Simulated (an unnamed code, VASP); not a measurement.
## One calculation of NiAu, two programs

```
CELL_PARAMETERS angstrom
2.89026 0.00000 0.00000
-1.44513 2.50304 0.00000
0.00000 0.00000 4.57098
ATOMIC_POSITIONS crystal
Ni 0.66667 0.33333 0.00000
Au 0.00000 0.00000 0.50000
```

Alike in both runs: task single point; functional PBE; k mesh 9 × 9 × 4; occupations gaussian, width 0.1 eV; collinear spin.

|  | VASP | unnamed code |
| --- | --- | --- |
| version | VASP 6.6.1 | unnamed code |
| potentials or method | VASP PAW PBE potentials, release 64 (Ni, Au) | scalar-relativistic, plane waves, PAW |
| plane-wave cutoff (eV) | 520 | 420 |
| valence electrons in the cell | 21 | 37 |

|  | VASP | unnamed code | unnamed code less VASP |
| --- | --- | --- | --- |
| gap on the k mesh at the Fermi level (eV) | none | none | - |
| pressure (GPa) | -13.0 | -12.9 | +0.08 |
| largest component of the traceless stress (GPa) | 1.02 | 0.96 | -0.063 |
| net moment per atom (μB) | 0.33 | 0.33 | +0.002 |
| size of the moment on the site where the two differ most (μB) | 0.69 | 0.70 | +0.014 |

Site moments also hang on the region over which each program counts them. A gap of «none» marks a metal or a gap that the smearing closes. The two sets of potentials don't hold the same shells in valence.

The runs have no spin-orbit coupling, so splittings on Au are missing.

Cost of the runs:

|  | VASP | unnamed code |
| --- | --- | --- |
| wall time | not given | 27 s |
| run on | 1 core | 1 thread |
| processor | Intel Xeon 6975P-C (Granite Rapids) | not recorded |
| launch command | `mpirun -np 1 vasp_std > vasp.out` | `dft run input.yaml --threads 1 --pin off --max-ram 1331MiB --backend cpu --events-out ev --progress --plain --runs-dir out` |

Each time is that of a single run on a host shared with other jobs, which can slow it. A run may also have computed things that aren't shown. The unnamed code was a development build. These times show the scale of the cost.
